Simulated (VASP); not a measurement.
# ScGePd (P-62m) in VASP: notebook, part 2 of 2

VASP 6.6.1. Earlier steps stand in the parts before.

**3. Single point, PBEsol (15.19 Å³/atom)**

This run uses another cell than the first one, of 15.19 Å³/atom.

File INCAR:

```
PREC     = Accurate       # precision mode
ENCUT    = 520            # plane-wave cutoff, eV
EDIFF    = 1E-6           # SCF threshold, eV
ISMEAR   = 0              # smearing method
SIGMA    = 0.1            # smearing width, eV
LREAL    = F              # projectors in reciprocal space
LASPH    = T              # aspherical terms in the spheres
NELM     = 80             # most SCF steps
ALGO     = Fast           # electronic algorithm
ISIF     = 2              # what is computed and relaxed
LWAVE    = F              # write WAVECAR
LCHARG   = F              # write CHGCAR
GGA      = PS             # functional
NBANDS   = 62             # bands
```

File KPOINTS:

```
regular mesh
0
Gamma
  6 6 10
```

File POSCAR:

```
ScGePd
1.0
    6.4515310113      0.0000000000      0.0000000000
   -3.2257655057      5.5871897491      0.0000000000
    0.0000000000      0.0000000000      3.7932886199
Sc Ge Pd
3 3 3
Direct
    0.0000000000      0.5770904030      0.0000000000
    0.4229095970      0.4229095970      0.0000000000
    0.5770904030      0.0000000000      0.0000000000
    0.3333333333      0.6666666667      0.5000000000
    0.6666666667      0.3333333333      0.5000000000
    0.0000000000      0.0000000000      0.0000000000
    0.0000000000      0.2487876487      0.5000000000
    0.7512123513      0.7512123513      0.5000000000
    0.2487876487      0.0000000000      0.5000000000
```

Potentials or basis: VASP PAW PBE potentials, release 64 (Sc_sv, Ge_d, Pd).

Started as:

```sh
$ cat potpaw_PBE.64/Sc_sv/POTCAR potpaw_PBE.64/Ge_d/POTCAR potpaw_PBE.64/Pd/POTCAR > POTCAR
$ mpirun -np 1 vasp_std > vasp.out
```

OUTCAR:

```text
PREC = Accurate
   ENCUT = 520
   EDIFF = 1E-6
   ISMEAR = 0
   LREAL = F
   LASPH = T
   NELM = 80
   ISIF = 2
   GGA = PS

 ion  position               nearest neighbor table
   1  0.000  0.577  0.000-   4 2.70   4 2.70   5 2.70   5 2.70   6 2.73   7 2.84   7 2.84   9 3.04
                             9 3.04   8 3.04   8 3.04   3 3.34   2 3.34   3 3.34   2 3.34
   2  0.423  0.423  0.000-   5 2.70   5 2.70   4 2.70   4 2.70   6 2.73   8 2.84   8 2.84   7 3.04
                             7 3.04   9 3.04   9 3.04   1 3.34   1 3.34   3 3.34   3 3.34
   3  0.577  0.000  0.000-   5 2.70   5 2.70   4 2.70   4 2.70   6 2.73   9 2.84   9 2.84   7 3.04
                             7 3.04   8 3.04   8 3.04   1 3.34   1 3.34   2 3.34   2 3.34
   4  0.333  0.667  0.500-   9 2.47   7 2.47   8 2.47   1 2.70   1 2.70   3 2.70   3 2.70   2 2.70
                             2 2.70
   5  0.667  0.333  0.500-   7 2.47   9 2.47   8 2.47   3 2.70   3 2.70   1 2.70   1 2.70   2 2.70
                             2 2.70
   6  0.000  0.000  0.000-   8 2.48   8 2.48   9 2.48   9 2.48   7 2.48   7 2.48   2 2.73   3 2.73
                             1 2.73
   7  0.000  0.249  0.500-   5 2.47   4 2.47   6 2.48   6 2.48   8 2.78   9 2.78   1 2.84   1 2.84
                             3 3.04   3 3.04   2 3.04   2 3.04
   8  0.751  0.751  0.500-   4 2.47   5 2.47   6 2.48   6 2.48   9 2.78   7 2.78   2 2.84   2 2.84
                             1 3.04   1 3.04   3 3.04   3 3.04
   9  0.249  0.000  0.500-   4 2.47   5 2.47   6 2.48   6 2.48   8 2.78   7 2.78   3 2.84   3 2.84
                             1 3.04   1 3.04   2 3.04   2 3.04

  LATTYP: Found a hexagonal cell.
 ALAT       =     6.4515310113
 C/A-ratio  =     0.5879671993

  Lattice vectors:

 A1 = (   6.4515310113,   0.0000000000,   0.0000000000)
 A2 = (  -3.2257655057,   5.5871897491,   0.0000000000)
 A3 = (   0.0000000000,   0.0000000000,   3.7932886199)

Analysis of symmetry for initial positions (statically):
=====================================================================
 Subroutine PRICEL returns:
 Original cell was already a primitive cell.

 Routine SETGRP: Setting up the symmetry group for a
 hexagonal supercell.

 Subroutine GETGRP returns: Found 12 space group operations
 (whereof 12 operations were pure point group operations)
 out of a pool of 24 trial point group operations.

The static configuration has the point symmetry D_3h.

Analysis of symmetry for dynamics (positions and initial velocities):
=====================================================================
 Subroutine PRICEL returns:
 Original cell was already a primitive cell.

 Routine SETGRP: Setting up the symmetry group for a
 hexagonal supercell.

 Subroutine GETGRP returns: Found 12 space group operations
 (whereof 12 operations were pure point group operations)
 out of a pool of 24 trial point group operations.

The dynamic configuration has the point symmetry D_3h.

 Subroutine INISYM returns: Found 12 space group operations
 (whereof 12 operations are pure point group operations),
 and found     1 'primitive' translations

----------------------------------------------------------------------------------------

                                     Primitive cell

  volume of cell :     136.7326

  direct lattice vectors                    reciprocal lattice vectors
     6.451531011  0.000000000  0.000000000     0.155001967  0.089490428  0.000000000
    -3.225765506  5.587189749  0.000000000     0.000000000  0.178980855  0.000000000
[... 80 lines left out ...]
 [... further k-points ...]
   k-points           NKPTS =     42   k-points in BZ     NKDIM =     42   number of bands    NBANDS=     62
   number of dos      NEDOS =    301   number of ions     NIONS =      9
   total plane-waves  NPLWV =  64512
   dimension x,y,z NGX =    48 NGY =   48 NGZ =   28
   dimension x,y,z NGXF=    96 NGYF=   96 NGZF=   56
   ions per type =               3   3   3
   NGX,Y,Z   is equivalent  to a cutoff of  12.37, 12.37, 12.27 a.u.
   NGXF,Y,Z  is equivalent  to a cutoff of  24.74, 24.74, 24.54 a.u.
 SYSTEM =  unknown system
   PREC   = accura    normal or accurate (medium, high low for compatibility)
   ISTART =      0    job   : 0-new  1-cont  2-samecut
   ICHARG =      2    charge: 1-file 2-atom 10-const
   ISPIN  =      1    spin polarized calculation?
   LNONCOLLINEAR =      F non collinear calculations
   LSORBIT =      F    spin-orbit coupling
   LASPH  =      T    aspherical Exc in radial PAW
   ENCUT  =  520.0 eV  38.22 Ry    6.18 a.u.  12.00 12.00  7.05*2*pi/ulx,y,z
   NELM   =     80;   NELMIN=  2; NELMDL= -5     # of ELM steps
   EDIFF  = 0.1E-05   stopping-criterion for ELM
   LREAL  =      F    real-space projection
   EDIFFG = 0.1E-04   stopping-criterion for IOM
   NSW    =      0    number of steps for IOM
   IBRION =     -1    ionic relax: 0-MD 1-quasi-New 2-CG
   NFREE  =      0    steps in history (QN), initial steepest desc. (CG)
   ISIF   =      2    stress and relaxation
   ISYM   =      2    0-nonsym 1-usesym 2-fastsym
   POTIM  = 0.5000    time-step for ionic-motion
   TEBEG  =    0.0;   TEEND  =   0.0 temperature during run
   PSTRESS=    0.0 pullay stress
   NELECT =     105.0000    total number of electrons
   NUPDOWN=      -1.0000    fix difference up-down
   EMIN   =  10.00;   EMAX   =-10.00  energy-range for DOS
   EFERMI =   0.00;   METHOD = LEGACY
   ISMEAR =     0;   SIGMA  =   0.10  broadening in eV -4-tet -1-fermi 0-gaus
   EFERMI_NEDOS =   21; number of points for ismear=-14 and -15
   IALGO  =     68    algorithm
   IMIX   =      4    mixing-type and parameters
     AMIX     =   0.40;   BMIX     =  1.00
     AMIX_MAG =   1.60;   BMIX_MAG =  1.00
  volume/ion in A,a.u.               =      15.19       102.52
  Fermi-wavevector in a.u.,A,eV,Ry     =   1.499157  2.832997 30.578725  2.247473
  Thomas-Fermi vector in A             =   2.610823
   LORBIT       =      0    0 simple, 1 ext, 2 COOP (PROOUT), +10 PAW based schemes
   GGA     = PS    functional components
   LHFCALC =     F    Hartree Fock is set to
   AEXX    =    0.0000 exact exchange contribution
   IVDW    =     0    specifies the selected vdW correction
   LEPSILON=     F    determine dielectric tensor
   LRPA    =     F    only Hartree local field effects (RPA)
 non-spin polarized calculation
 RMM-DIIS sequential band-by-band and
 Gauss-broadening in eV      SIGMA  =   0.10
  energy-cutoff  :      520.00
  volume of cell :      136.73
 maximum number of plane-waves:      3710
 NGX is ok and might be reduce to    48
   NGX = 23   NGY = 23   NGZ = 15

 number of electron     105.0000008 magnetization

 Free energy of the ion-electron system (eV)
  ---------------------------------------------------
  ext. energy  EPLUGINS =         0.00000000
  ---------------------------------------------------
  free energy    TOTEN  =       -60.79651096 eV

  energy without entropy =      -60.77701684  energy(sigma->0) =      -60.78676390

 E-fermi :   8.7075     XC(G=0): -12.6012

 val. band max:        8.6932671032   @ k =   0.0000   0.0000   0.0000
 cond. band min:       8.7280770152   @ k =   0.1667   0.1667   0.1000
 fundamental gap:      0.0348099121
 Fermi energy:         8.7074661017

 k-point     1 :       0.0000    0.0000    0.0000
  band No.  band energies     occupation
      1     -40.2254      2.00000
      2     -40.1994      2.00000
      3     -40.1994      2.00000
      4     -19.1025      2.00000
      5     -19.0785      2.00000
      6     -19.0785      2.00000
[... 1549 lines left out ...]
     61      11.6002      0.00000
     62      12.2405      0.00000

 [... further k-points ...]
[... 5 lines left out ...]
  --------------------------------------------------------------------------------------
  -------------------------------------------------------------------------------------
  Total       13.7601647     13.7601647     13.8174257     -0.0000000     -0.0000000      0.0000000
  in kB      161.2360374    161.2360374    161.9069986     -0.0000000     -0.0000000      0.0000000
  external PRESSURE =     161.4596911 kB  Pullay stress =       0.0000000 kB

 VOLUME and BASIS-vectors are now :
 -----------------------------------------------------------------------------
  energy-cutoff  :      520.00
  volume of cell :      136.73
      direct lattice vectors                 reciprocal lattice vectors
     6.451531011  0.000000000  0.000000000     0.155001967  0.089490428  0.000000000
    -3.225765506  5.587189749  0.000000000     0.000000000  0.178980855  0.000000000
     0.000000000  0.000000000  3.793288620     0.000000000  0.000000000  0.263623494

 POSITION                                       TOTAL-FORCE (eV/Angst)
 -----------------------------------------------------------------------------------
     -1.86156      3.22431      0.00000        -0.000361      0.000626     -0.000000
      1.36421      2.36288      0.00000        -0.000361     -0.000626     -0.000000
      3.72312      0.00000      0.00000         0.000722      0.000000      0.000000
     -0.00000      3.72479      1.89664         0.000000      0.000000     -0.000000
      3.22577      1.86240      1.89664        -0.000000      0.000000     -0.000000
      0.00000      0.00000      0.00000         0.000000      0.000000     -0.000000
     -0.80253      1.39002      1.89664         0.007833     -0.013567     -0.000000
      2.42323      4.19717      1.89664         0.007833      0.013567      0.000000
      1.60506      0.00000      1.89664        -0.015666      0.000000     -0.000000
 -----------------------------------------------------------------------------------
    total drift:                                0.000004      0.000008     -0.000002

  FREE ENERGIE OF THE ION-ELECTRON SYSTEM (eV)
  ---------------------------------------------------
  free  energy   TOTEN  =       -60.7965109601 eV

  energy  without entropy=      -60.7770168365  energy(sigma->0) =      -60.78676390
```

It took 7.8 min on 1 thread of Intel Xeon Platinum 8488C (Sapphire Rapids), shared host; peak memory 0.44 GiB.

What came out:

- Free energy: -60.7965 eV
- Pressure: 16.1 GPa
- Largest force: 0.016 eV/Å
- Band gap on the k mesh: zero (an odd number of electrons rules out a gap without spin polarisation)

Forces on the atoms (eV/Å):
```
Sc   0.000  0.001  0.000
Sc   0.000 -0.001  0.000
Sc   0.001  0.000  0.000
Ge   0.000  0.000  0.000
Ge   0.000  0.000  0.000
Ge   0.000  0.000  0.000
Pd   0.008 -0.014  0.000
Pd   0.008  0.014  0.000
Pd  -0.016  0.000  0.000
```

Caveat: the cell stands under pressure; the PAW data sets were made with another functional, which shifts forces and pressure a little.

**4. Single point, PBEsol (15.69 Å³/atom)**

This run uses another cell than the first one, of 15.69 Å³/atom.

File INCAR:

```
PREC = Accurate
ENCUT = 520
EDIFF = 1E-6
ISMEAR = 0
SIGMA = 0.1
LREAL = F
LASPH = T
NELM = 80
ALGO = Fast
ISIF = 2
LWAVE = F
LCHARG = F
GGA = PS
NBANDS = 62
```

KPOINTS is that of step 3.

File POSCAR:

```
ScGePd
1.0
    6.5190331941      0.0000000000      0.0000000000
   -3.2595165970      5.6456483542      0.0000000000
    0.0000000000      0.0000000000      3.8376162368
Sc Ge Pd
3 3 3
Direct
    0.0000000000      0.5768979233      0.0000000000
    0.4231020767      0.4231020767      0.0000000000
    0.5768979233      0.0000000000      0.0000000000
    0.3333333333      0.6666666667      0.5000000000
    0.6666666667      0.3333333333      0.5000000000
    0.0000000000      0.0000000000      0.0000000000
    0.0000000000      0.2485337202      0.5000000000
    0.7514662798      0.7514662798      0.5000000000
    0.2485337202      0.0000000000      0.5000000000
```

Started as:

```sh
$ cat potpaw_PBE.64/Sc_sv/POTCAR potpaw_PBE.64/Ge_d/POTCAR potpaw_PBE.64/Pd/POTCAR > POTCAR
$ mpirun -np 1 vasp_std > vasp.out
```

Wall time 9.9 min (1 thread of Intel Xeon Platinum 8488C (Sapphire Rapids), shared host); peak memory 0.46 GiB.

The run converged. Its results:

* Free energy: -61.1635 eV
* Pressure: 9.9 GPa
* Largest force: 0.013 eV/Å
* Band gap on the k mesh: zero (an odd number of electrons rules out a gap without spin polarisation)

Forces in eV/Å, atoms in the order of the input:
```
Sc  -0.001  0.002  0.000
Sc  -0.001 -0.002  0.000
Sc   0.002  0.000  0.000
Ge   0.000  0.000  0.000
Ge   0.000  0.000  0.000
Ge   0.000  0.000  0.000
Pd   0.007 -0.011  0.000
Pd   0.007  0.011  0.000
Pd  -0.013  0.000  0.000
```

Levels at points of the mesh, in eV from the Fermi level:
| k point | band 50 | band 51 | band 52 | band 53 | band 54 | band 55 |
| --- | --- | --- | --- | --- | --- | --- |
| (0.00, 0.00, 0.00) | -0.42 | -0.33 | 0.01 | 0.63 | 0.63 | 1.31 |
| (0.50, 0.00, 0.00) | -0.70 | -0.14 | 0.20 | 0.38 | 0.45 | 0.56 |
| (0.00, 0.00, 0.50) | -1.66 | -1.37 | -1.22 | -1.02 | -1.02 | 1.78 |
| (0.50, 0.00, 0.50) | -1.61 | -1.28 | -1.23 | -1.17 | 0.04 | 1.55 |

Caveat: the cell stands under pressure; the PAW data sets were made with another functional, which shifts forces and pressure a little.

**5. Relaxation of shape and atoms at fixed volume, PBEsol (14.69 Å³/atom)**

File INCAR:

```
ALGO = Fast
EDIFF = 1E-7
EDIFFG = -0.01
ENCUT = 600
GGA = PS
IBRION = 2
ISIF = 4
ISMEAR = 0
LASPH = T
LCHARG = F
LREAL = F
LWAVE = F
NELM = 80
NSW = 50
PREC = Accurate
SIGMA = 0.1
```

File KPOINTS:

```
k-points
0
Gamma
  6 6 10
```

File POSCAR:

```
ScGePd
1.0
    6.3798413997      0.0000000000      0.0000000000
   -3.1899206998      5.5251047242      0.0000000000
    0.0000000000      0.0000000000      3.7511374797
Sc Ge Pd
3 3 3
Direct
    0.0000000000      0.5770904030      0.0000000000
    0.4229095970      0.4229095970      0.0000000000
    0.5770904030      0.0000000000      0.0000000000
    0.3333333333      0.6666666667      0.5000000000
    0.6666666667      0.3333333333      0.5000000000
    0.0000000000      0.0000000000      0.0000000000
    0.0000000000      0.2487876487      0.5000000000
    0.7512123513      0.7512123513      0.5000000000
    0.2487876487      0.0000000000      0.5000000000
```

Started as:

```sh
$ cat potpaw_PBE.64/Sc_sv/POTCAR potpaw_PBE.64/Ge_d/POTCAR potpaw_PBE.64/Pd/POTCAR > POTCAR
$ mpirun -np 1 vasp_std > vasp.out
```

Wall time 22 min (1 thread of Oxide Virtual Turin-like, shared host); peak memory 0.51 GiB.

Results (log left out):

```yaml
Free_energy: -60.2397 eV
Energy_gained_by_relaxing: 0.0 meV/atom
Ionic_steps: 2
Pressure_after_relaxing: 23.6 GPa
Largest_force_after_relaxing: 0.004 eV/Å
Band_gap_on_the_k_mesh: zero (an odd number of electrons rules out a gap without spin polarisation)
```

Forces on the atoms (eV/Å):
```
Sc  -0.002  0.003  0.000
Sc  -0.002 -0.003  0.000
Sc   0.004  0.000  0.000
Ge   0.000  0.000  0.000
Ge   0.000  0.000  0.000
Ge   0.000  0.000  0.000
Pd   0.001 -0.001  0.000
Pd   0.001  0.001  0.000
Pd  -0.001  0.000  0.000
```

Final structure:
```xyz
9
Lattice="6.3805 0.0000 0.0000 -3.1903 5.5257 0.0000 0.0000 0.0000 3.7503" Properties=species:S:1:pos:R:3 pbc="T T T"
Sc   -1.8411    3.1889    0.0000
Sc    1.3491    2.3368    0.0000
Sc    3.6823    0.0000    3.7503
Ge    0.0000    3.6838    1.8752
Ge    3.1903    1.8419    1.8752
Ge    0.0000    0.0000    0.0000
Pd   -0.7940    1.3752    1.8752
Pd    2.3963    4.1505    1.8752
Pd    1.5879    0.0000    1.8752
```

Levels at points of the mesh, in eV from the Fermi level:
```csv
k point,band 49,band 50,band 51,band 52,band 53,band 54,band 55,band 56
"(0.00, 0.00, 0.00)",-1.40,-0.43,-0.29,-0.05,0.62,0.62,1.37,1.37
"(0.50, 0.00, 0.00)",-0.95,-0.74,-0.13,0.20,0.37,0.47,0.56,0.62
"(0.00, 0.00, 0.50)",-1.78,-1.78,-1.40,-1.25,-1.09,-1.09,1.90,1.90
"(0.50, 0.00, 0.50)",-2.64,-1.76,-1.39,-1.36,-1.28,0.05,1.67,2.02
```

Caveat: the PAW data sets were made with another functional, which shifts forces and pressure a little.

**6. Summary**

| task | cell | cutoff (eV) | gap on the mesh (eV) | pressure (GPa) | largest force (eV/Å) |
| --- | --- | --- | --- | --- | --- |
| single point | a = 6.384, b = 6.384, c = 3.747 Å, angles 90.0, 90.0, 120.0°, 9 atoms, atomic positions A | 520 | none | 23.6 | 0.01 |
| single point | a = 6.452, b = 6.452, c = 3.793 Å, angles 90.0, 90.0, 120.0°, 9 atoms, atomic positions B | 520 | none | 16.1 | 0.02 |
| single point | a = 6.519, b = 6.519, c = 3.838 Å, angles 90.0, 90.0, 120.0°, 9 atoms, atomic positions C | 520 | none | 9.9 | 0.01 |
| relaxation of shape and atoms at fixed volume | relaxed from a = 6.380, b = 6.380, c = 3.751 Å, angles 90.0, 90.0, 120.0°, 9 atoms, atomic positions B | 600 | none | 23.6 | - |

Alike in all rows: level PBEsol; potentials or basis VASP PAW PBE potentials, release 64 (Sc_sv, Ge_d, Pd); no spin polarisation; k mesh 6 × 6 × 10; smearing gaussian 0.1 eV.

Caveats: the PAW data sets were made with another functional, which shifts forces and pressure a little; the cell stands under pressure (at least some runs).

Total energies depend on the potentials used, so only differences within one code and one set of settings carry meaning.

The gap in the log of VASP goes by the Fermi energy; the results here count the filled bands.